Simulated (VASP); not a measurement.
# Sc2MnSe4 with PBEsol + U: from relaxation to properties, part 8 of 10

How well does PBEsol + U reproduce what experiment finds for Sc2MnSe4? The cell is relaxed first, and properties follow on it. The start is a computed cell from the Materials Project.

VASP 6.6.1; PBEsol, DFT+U (Mn d 4 eV), spin-polarised from a ferromagnetic start; plane waves and PAW (Sc_sv, Mn_pv, Se).

Still holding for the runs below: The magnetic state follows from one typed start and may not be the lowest. Experiment finds antiferromagnetic order in this phase (below 2.04 K, arxiv:2204.00677), so this ferromagnetic run describes another state.

So far, gap on the k-mesh (eV): 0.483 in steps 2, 3, 4 and 6.

## 8. Volume scan with PBEsol + U, volume scale 0.94

An equation of state needs energies on both sides of the minimum, all on one mesh and cutoff.

INCAR

```
SYSTEM = Sc2MnSe4
PREC = Accurate
ENCUT = 400
EDIFF = 1E-06
NELM = 100
ISMEAR = 0
SIGMA = 0.05
LREAL = .FALSE.
ALGO = Normal
GGA = PS
NBANDS = 86
ISPIN = 2
MAGMOM = 0.052 0.052 0.052 0.052 4.525 4.525 -0.002 -0.002 -0.002 -0.002 -0.002 -0.002 -0.002 -0.002
LDAU = .TRUE.
LDAUTYPE = 2
LDAUL = -1 2 -1
LDAUU = 0 4 0
LDAUJ = 0 0 0
LDAUPRINT = 1
LASPH = .TRUE.
LMAXMIX = 4
LORBIT = 11
LWAVE = .FALSE.
LCHARG = .FALSE.
KPAR = 8
ISIF = 2
```

POSCAR

```
Sc2MnSe4
1.0
    0.0000000000      5.4211806638      5.4211806638
    5.4211806638      0.0000000000      5.4211806638
    5.4211806638      5.4211806638      0.0000000000
Sc Mn Se
4 2 8
Direct
    0.1250000000      0.1250000000      0.1250000000
    0.6250000000      0.1250000000      0.1250000000
    0.1250000000      0.6250000000      0.1250000000
    0.1250000000      0.1250000000      0.6250000000
    0.5000000000      0.5000000000      0.5000000000
    0.7500000000      0.7500000000      0.7500000000
    0.3676324758      0.8971025627      0.3676324758
    0.8823675242      0.8823675242      0.3528974373
    0.3528974373      0.8823675242      0.8823675242
    0.8823675242      0.8823675242      0.8823675242
    0.8971025627      0.3676324758      0.3676324758
    0.3676324758      0.3676324758      0.3676324758
    0.3676324758      0.3676324758      0.8971025627
    0.8823675242      0.3528974373      0.8823675242
```

KPOINTS

```
Automatic mesh
0
Gamma
4 4 4
0 0 0
```

The projector-augmented-wave data sets are Sc_sv, Mn_pv and Se (PBE family, release 64).

Command:

```sh
$ mpirun -np 8 vasp_std
```

Log:

```text
[... set-up lines as in an earlier step ...]
 entering main loop
       N       E                     dE             d eps       ncg     rms          rms(c)
DAV:   1     0.150166158539E+04    0.15017E+04   -0.45453E+04  2944   0.110E+03
DAV:   2     0.103736553842E+03   -0.13979E+04   -0.13463E+04  2752   0.415E+02
DAV:   3    -0.854252678003E+02   -0.18916E+03   -0.17655E+03  4402   0.150E+02
DAV:   4    -0.993486156064E+02   -0.13923E+02   -0.13800E+02  4448   0.482E+01
DAV:   5    -0.996222181139E+02   -0.27360E+00   -0.27296E+00  4504   0.882E+00    0.234E+01
DAV:   6    -0.912877362038E+02    0.83345E+01   -0.38671E+01  4234   0.360E+01    0.187E+01
DAV:   7    -0.917551955230E+02   -0.46746E+00   -0.65009E+00  3848   0.115E+01    0.112E+01
DAV:   8    -0.919418359916E+02   -0.18664E+00   -0.53797E-01  3904   0.309E+00    0.486E+00
DAV:   9    -0.919041773566E+02    0.37659E-01   -0.10126E-01  3736   0.135E+00    0.137E+00
DAV:  10    -0.919083441943E+02   -0.41668E-02   -0.23637E-02  3968   0.771E-01    0.369E-01
DAV:  11    -0.919085317766E+02   -0.18758E-03   -0.18569E-03  3936   0.215E-01    0.225E-01
DAV:  12    -0.919088450795E+02   -0.31330E-03   -0.10055E-03  3864   0.116E-01    0.114E-01
DAV:  13    -0.919089803536E+02   -0.13527E-03   -0.18545E-04  3560   0.501E-02    0.438E-02
DAV:  14    -0.919090102270E+02   -0.29873E-04   -0.31113E-05  3872   0.276E-02    0.268E-02
DAV:  15    -0.919090246401E+02   -0.14413E-04   -0.72536E-06  3232   0.134E-02    0.117E-02
DAV:  16    -0.919090281021E+02   -0.34620E-05   -0.20951E-06  2512   0.589E-03    0.479E-03
DAV:  17    -0.919090288866E+02   -0.78446E-06   -0.57132E-07  2168   0.418E-03
   1 F= -.91909029E+02 E0= -.91909029E+02  d E =-.278044E-08  mag=    10.0000
```

Wall time 48 s (8 MPI ranks of Intel Xeon 6975P-C (Granite Rapids), shared host); peak memory 4.5 GiB.

From OUTCAR (step 8):

```text
   k-points           NKPTS =      8   k-points in BZ     NKDIM =      8   number of bands    NBANDS=     86

   ENCUT  =  400.0 eV  29.40 Ry    5.42 a.u.  12.50 12.50 12.50*2*pi/ulx,y,z

   NELECT =     118.0000    total number of electrons

atom =   5  type =  2  l = 2

 onsite density matrix

spin component  1

  0.9331  0.0000  0.0000 -0.0000 -0.0000
  0.0000  0.9331 -0.0000  0.0000 -0.0000
  0.0000 -0.0000  0.9307  0.0000 -0.0000
 -0.0000  0.0000  0.0000  0.9331 -0.0000
 -0.0000 -0.0000 -0.0000 -0.0000  0.9307

spin component  2

  0.0676 -0.0000  0.0000  0.0000  0.0000
 -0.0000  0.0676  0.0000 -0.0000  0.0000
  0.0000  0.0000  0.0236 -0.0000  0.0000
  0.0000 -0.0000 -0.0000  0.0676  0.0000
  0.0000  0.0000  0.0000  0.0000  0.0236

 occupancies and eigenvectors

  o =  0.0236  v =  0.0000  0.0000  0.0000  0.0000  0.0000  0.0000 -0.0000  0.0435 -0.0000 -0.9991      0.0000  0.0000  0.0000  0.0000  0.0000  0.0000  0.0000  0.0000  0.0000  0.0000
  o =  0.0236  v =  0.0000  0.0000  0.0000  0.0000  0.0000  0.0000 -0.0000  0.9991 -0.0000  0.0435      0.0000  0.0000  0.0000  0.0000  0.0000  0.0000  0.0000  0.0000  0.0000  0.0000
  o =  0.0676  v =  0.0000  0.0000  0.0000  0.0000  0.0000  1.0000  0.0000  0.0000  0.0000  0.0000      0.0000  0.0000  0.0000  0.0000  0.0000  0.0000  0.0000  0.0000  0.0000  0.0000
  o =  0.0676  v =  0.0000  0.0000  0.0000  0.0000  0.0000  0.0000  0.9586  0.0000 -0.2848 -0.0000      0.0000  0.0000  0.0000  0.0000  0.0000  0.0000  0.0000  0.0000  0.0000  0.0000
  o =  0.0676  v =  0.0000  0.0000  0.0000  0.0000  0.0000  0.0000  0.2848  0.0000  0.9586 -0.0000      0.0000  0.0000  0.0000  0.0000  0.0000  0.0000  0.0000  0.0000  0.0000  0.0000
  o =  0.9307  v =  0.0000 -0.0000  0.9977 -0.0000  0.0683  0.0000  0.0000  0.0000  0.0000  0.0000      0.0000  0.0000  0.0000  0.0000  0.0000  0.0000  0.0000  0.0000  0.0000  0.0000
  o =  0.9307  v =  0.0000  0.0000  0.0683  0.0000 -0.9977  0.0000  0.0000  0.0000  0.0000  0.0000      0.0000  0.0000  0.0000  0.0000  0.0000  0.0000  0.0000  0.0000  0.0000  0.0000
  o =  0.9331  v =  0.0000  0.9268  0.0000  0.3755  0.0000  0.0000  0.0000  0.0000  0.0000  0.0000      0.0000  0.0000  0.0000  0.0000  0.0000  0.0000  0.0000  0.0000  0.0000  0.0000
  o =  0.9331  v =  0.0000  0.3755 -0.0000 -0.9268 -0.0000  0.0000  0.0000  0.0000  0.0000  0.0000      0.0000  0.0000  0.0000  0.0000  0.0000  0.0000  0.0000  0.0000  0.0000  0.0000
  o =  0.9331  v =  1.0000  0.0000  0.0000  0.0000  0.0000  0.0000  0.0000  0.0000  0.0000  0.0000      0.0000  0.0000  0.0000  0.0000  0.0000  0.0000  0.0000  0.0000  0.0000  0.0000

atom =   6  type =  2  l = 2

 onsite density matrix

spin component  1

  0.9331 -0.0000  0.0000 -0.0000 -0.0000
 -0.0000  0.9331 -0.0000  0.0000 -0.0000
  0.0000 -0.0000  0.9307  0.0000 -0.0000
 -0.0000  0.0000  0.0000  0.9331  0.0000
 -0.0000 -0.0000 -0.0000  0.0000  0.9307

spin component  2

  0.0676  0.0000 -0.0000  0.0000 -0.0000
  0.0000  0.0676  0.0000  0.0000  0.0000
 -0.0000  0.0000  0.0236 -0.0000  0.0000
  0.0000  0.0000 -0.0000  0.0676 -0.0000
 -0.0000  0.0000  0.0000 -0.0000  0.0236

 occupancies and eigenvectors

  o =  0.0236  v =  0.0000  0.0000  0.0000  0.0000  0.0000  0.0000 -0.0000  0.1904 -0.0000 -0.9817      0.0000  0.0000  0.0000  0.0000  0.0000  0.0000  0.0000  0.0000  0.0000  0.0000
  o =  0.0236  v =  0.0000  0.0000  0.0000  0.0000  0.0000  0.0000  0.0000  0.9817 -0.0000  0.1904      0.0000  0.0000  0.0000  0.0000  0.0000  0.0000  0.0000  0.0000  0.0000  0.0000
  o =  0.0676  v =  0.0000  0.0000  0.0000  0.0000  0.0000  1.0000  0.0000  0.0000  0.0000  0.0000      0.0000  0.0000  0.0000  0.0000  0.0000  0.0000  0.0000  0.0000  0.0000  0.0000
  o =  0.0676  v =  0.0000  0.0000  0.0000  0.0000  0.0000  0.0000  1.0000 -0.0000  0.0032 -0.0000      0.0000  0.0000  0.0000  0.0000  0.0000  0.0000  0.0000  0.0000  0.0000  0.0000
  o =  0.0676  v =  0.0000  0.0000  0.0000  0.0000  0.0000  0.0000  0.0032 -0.0000 -1.0000  0.0000      0.0000  0.0000  0.0000  0.0000  0.0000  0.0000  0.0000  0.0000  0.0000  0.0000
  o =  0.9307  v =  0.0000 -0.0000 -1.0000 -0.0000 -0.0053  0.0000  0.0000  0.0000  0.0000  0.0000      0.0000  0.0000  0.0000  0.0000  0.0000  0.0000  0.0000  0.0000  0.0000  0.0000
  o =  0.9307  v =  0.0000  0.0000 -0.0053 -0.0000  1.0000  0.0000  0.0000  0.0000  0.0000  0.0000      0.0000  0.0000  0.0000  0.0000  0.0000  0.0000  0.0000  0.0000  0.0000  0.0000
  o =  0.9331  v =  1.0000  0.0000  0.0000  0.0000  0.0000  0.0000  0.0000  0.0000  0.0000  0.0000      0.0000  0.0000  0.0000  0.0000  0.0000  0.0000  0.0000  0.0000  0.0000  0.0000
  o =  0.9331  v =  0.0000 -0.0756  0.0000 -0.9971 -0.0000  0.0000  0.0000  0.0000  0.0000  0.0000      0.0000  0.0000  0.0000  0.0000  0.0000  0.0000  0.0000  0.0000  0.0000  0.0000
  o =  0.9331  v =  0.0000  0.9971 -0.0000 -0.0756 -0.0000  0.0000  0.0000  0.0000  0.0000  0.0000      0.0000  0.0000  0.0000  0.0000  0.0000  0.0000  0.0000  0.0000  0.0000  0.0000

 E-fermi :   3.9084

 spin component 1
 k-point     1 :       0.0000    0.0000    0.0000
  band No.  band energies     occupation
    ...
     60       2.1945      1.00000
     61       2.1945      1.00000
     62       3.7278      1.00000
     63       3.7278      1.00000
     64       3.7278      1.00000
     65       4.0816      0.00000
     66       4.5590      0.00000
     67       4.5590      0.00000
     68       5.4474      0.00000
     69       5.4474      0.00000
    ...

 k-point     2 :       0.2500    0.0000    0.0000
  band No.  band energies     occupation
    ...
     60       2.2911      1.00000
     61       2.3999      1.00000
     62       2.5839      1.00000
     63       3.4925      1.00000
     64       3.4925      1.00000
     65       4.5926      0.00000
     66       4.9025      0.00000
     67       4.9025      0.00000
     68       5.6129      0.00000
     69       5.6129      0.00000
    ...

  Total        9.4667168      9.4667168      9.4667168      0.0000000      0.0000000      0.0000000
  in kB       47.5990550     47.5990550     47.5990550      0.0000000      0.0000000      0.0000000
  external PRESSURE =      47.5990550 kB  Pullay stress =       0.0000000 kB

 POSITION                                       TOTAL-FORCE (eV/Angst)
 -----------------------------------------------------------------------------------
      1.35530      1.35530      1.35530         0.000000      0.000000      0.000000
      1.35530      4.06589      4.06589         0.000000      0.000000      0.000000
      4.06589      1.35530      4.06589         0.000000      0.000000      0.000000
      4.06589      4.06589      1.35530         0.000000      0.000000      0.000000
      5.42118      5.42118      5.42118         0.000000      0.000000      0.000000
      8.13177      8.13177      8.13177         0.000000      0.000000      0.000000
      6.85636      3.98600      6.85636        -0.142252      0.142252     -0.142252
      6.69659      6.69659      9.56695         0.142252      0.142252     -0.142252
      9.56695      6.69659      6.69659        -0.142252      0.142252      0.142252
      9.56695      9.56695      9.56695        -0.142252     -0.142252     -0.142252
      3.98600      6.85636      6.85636         0.142252     -0.142252     -0.142252
      3.98600      3.98600      3.98600         0.142252      0.142252      0.142252
      6.85636      6.85636      3.98600        -0.142252     -0.142252      0.142252
      6.69659      9.56695      6.69659         0.142252     -0.142252      0.142252
 -----------------------------------------------------------------------------------
    total drift:                                0.000000      0.000000     -0.000000

  FREE ENERGIE OF THE ION-ELECTRON SYSTEM (eV)
  ---------------------------------------------------
  free  energy   TOTEN  =       -91.9090288866 eV

  energy  without entropy=      -91.9090288838  energy(sigma->0) =      -91.90902889

 magnetization (x)
# of ion       s       p       d       tot
------------------------------------------
    1        0.004   0.005   0.052   0.061
    2        0.004   0.005   0.052   0.061
    3        0.004   0.005   0.052   0.061
    4        0.004   0.005   0.052   0.061
    5        0.039   0.049   4.401   4.488
    6        0.039   0.049   4.401   4.488
    7        0.001  -0.006   0.006   0.001
    8        0.001  -0.006   0.006   0.001
    9        0.001  -0.006   0.006   0.001
   10        0.001  -0.006   0.006   0.001
   11        0.001  -0.006   0.006   0.001
   12        0.001  -0.006   0.006   0.001
   13        0.001  -0.006   0.006   0.001
   14        0.001  -0.006   0.006   0.001
--------------------------------------------------
tot          0.100   0.068   9.057   9.225

[... 3 parts as in an earlier step ...]

[... 17 further parts left out ...]
```

The scan keeps the cell's shape and the fractional positions fixed.

This step gave:

```
bands                          : 86
irreducible k-points           : 8
free energy (TOTEN)            : -91.9090 eV
Fermi energy                   : 3.908 eV
pressure                       : 4.760 GPa
gap on the k-mesh              : 0.3538 eV
least direct gap on the k-mesh : 0.3538 eV
```

Spin moment in the PAW sphere by atom:

```tsv
atom	spin moment in the PAW sphere (μB)
Sc1	0.06
Sc2	0.06
Sc3	0.06
Sc4	0.06
Mn5	4.49
Mn6	4.49
Se7	0.00
Se8	0.00
Se9	0.00
Se10	0.00
Se11	0.00
Se12	0.00
Se13	0.00
Se14	0.00
```

Force by atom:

```tsv
atom	x (eV/Å)	y (eV/Å)	z (eV/Å)	size
Sc1	0.000	0.000	0.000	0.000
Sc2	0.000	0.000	0.000	0.000
Sc3	0.000	0.000	0.000	0.000
Sc4	0.000	0.000	0.000	0.000
Mn5	0.000	0.000	0.000	0.000
Mn6	0.000	0.000	0.000	0.000
Se7	-0.142	0.142	-0.142	0.246
Se8	0.142	0.142	-0.142	0.246
Se9	-0.142	0.142	0.142	0.246
Se10	-0.142	-0.142	-0.142	0.246
Se11	0.142	-0.142	-0.142	0.246
Se12	0.142	0.142	0.142	0.246
Se13	-0.142	-0.142	0.142	0.246
Se14	0.142	-0.142	0.142	0.246
```

The pressure here is 4.76 GPa.

[end of part 8 of 10]

[Lines on the potential files, build, host, timing and source positions are cut from VASP's logs without a mark.]

[Logs are printed without paths, hosts, clocks, repeated set-up lines and the standing remarks that a program may print on its own settings, such as how far it seeks lower states.]

[Hosts, paths, dates, database ids (printed as entryN), source tags and the programs' standing remarks are cut or masked in the printed files.]

[A measured line is paired with the nearest computed mode of its activity, which favours agreement.]

[In band tables of VASP the shares of atoms and orbitals are scaled to a sum of 1 inside the atoms' spheres.]
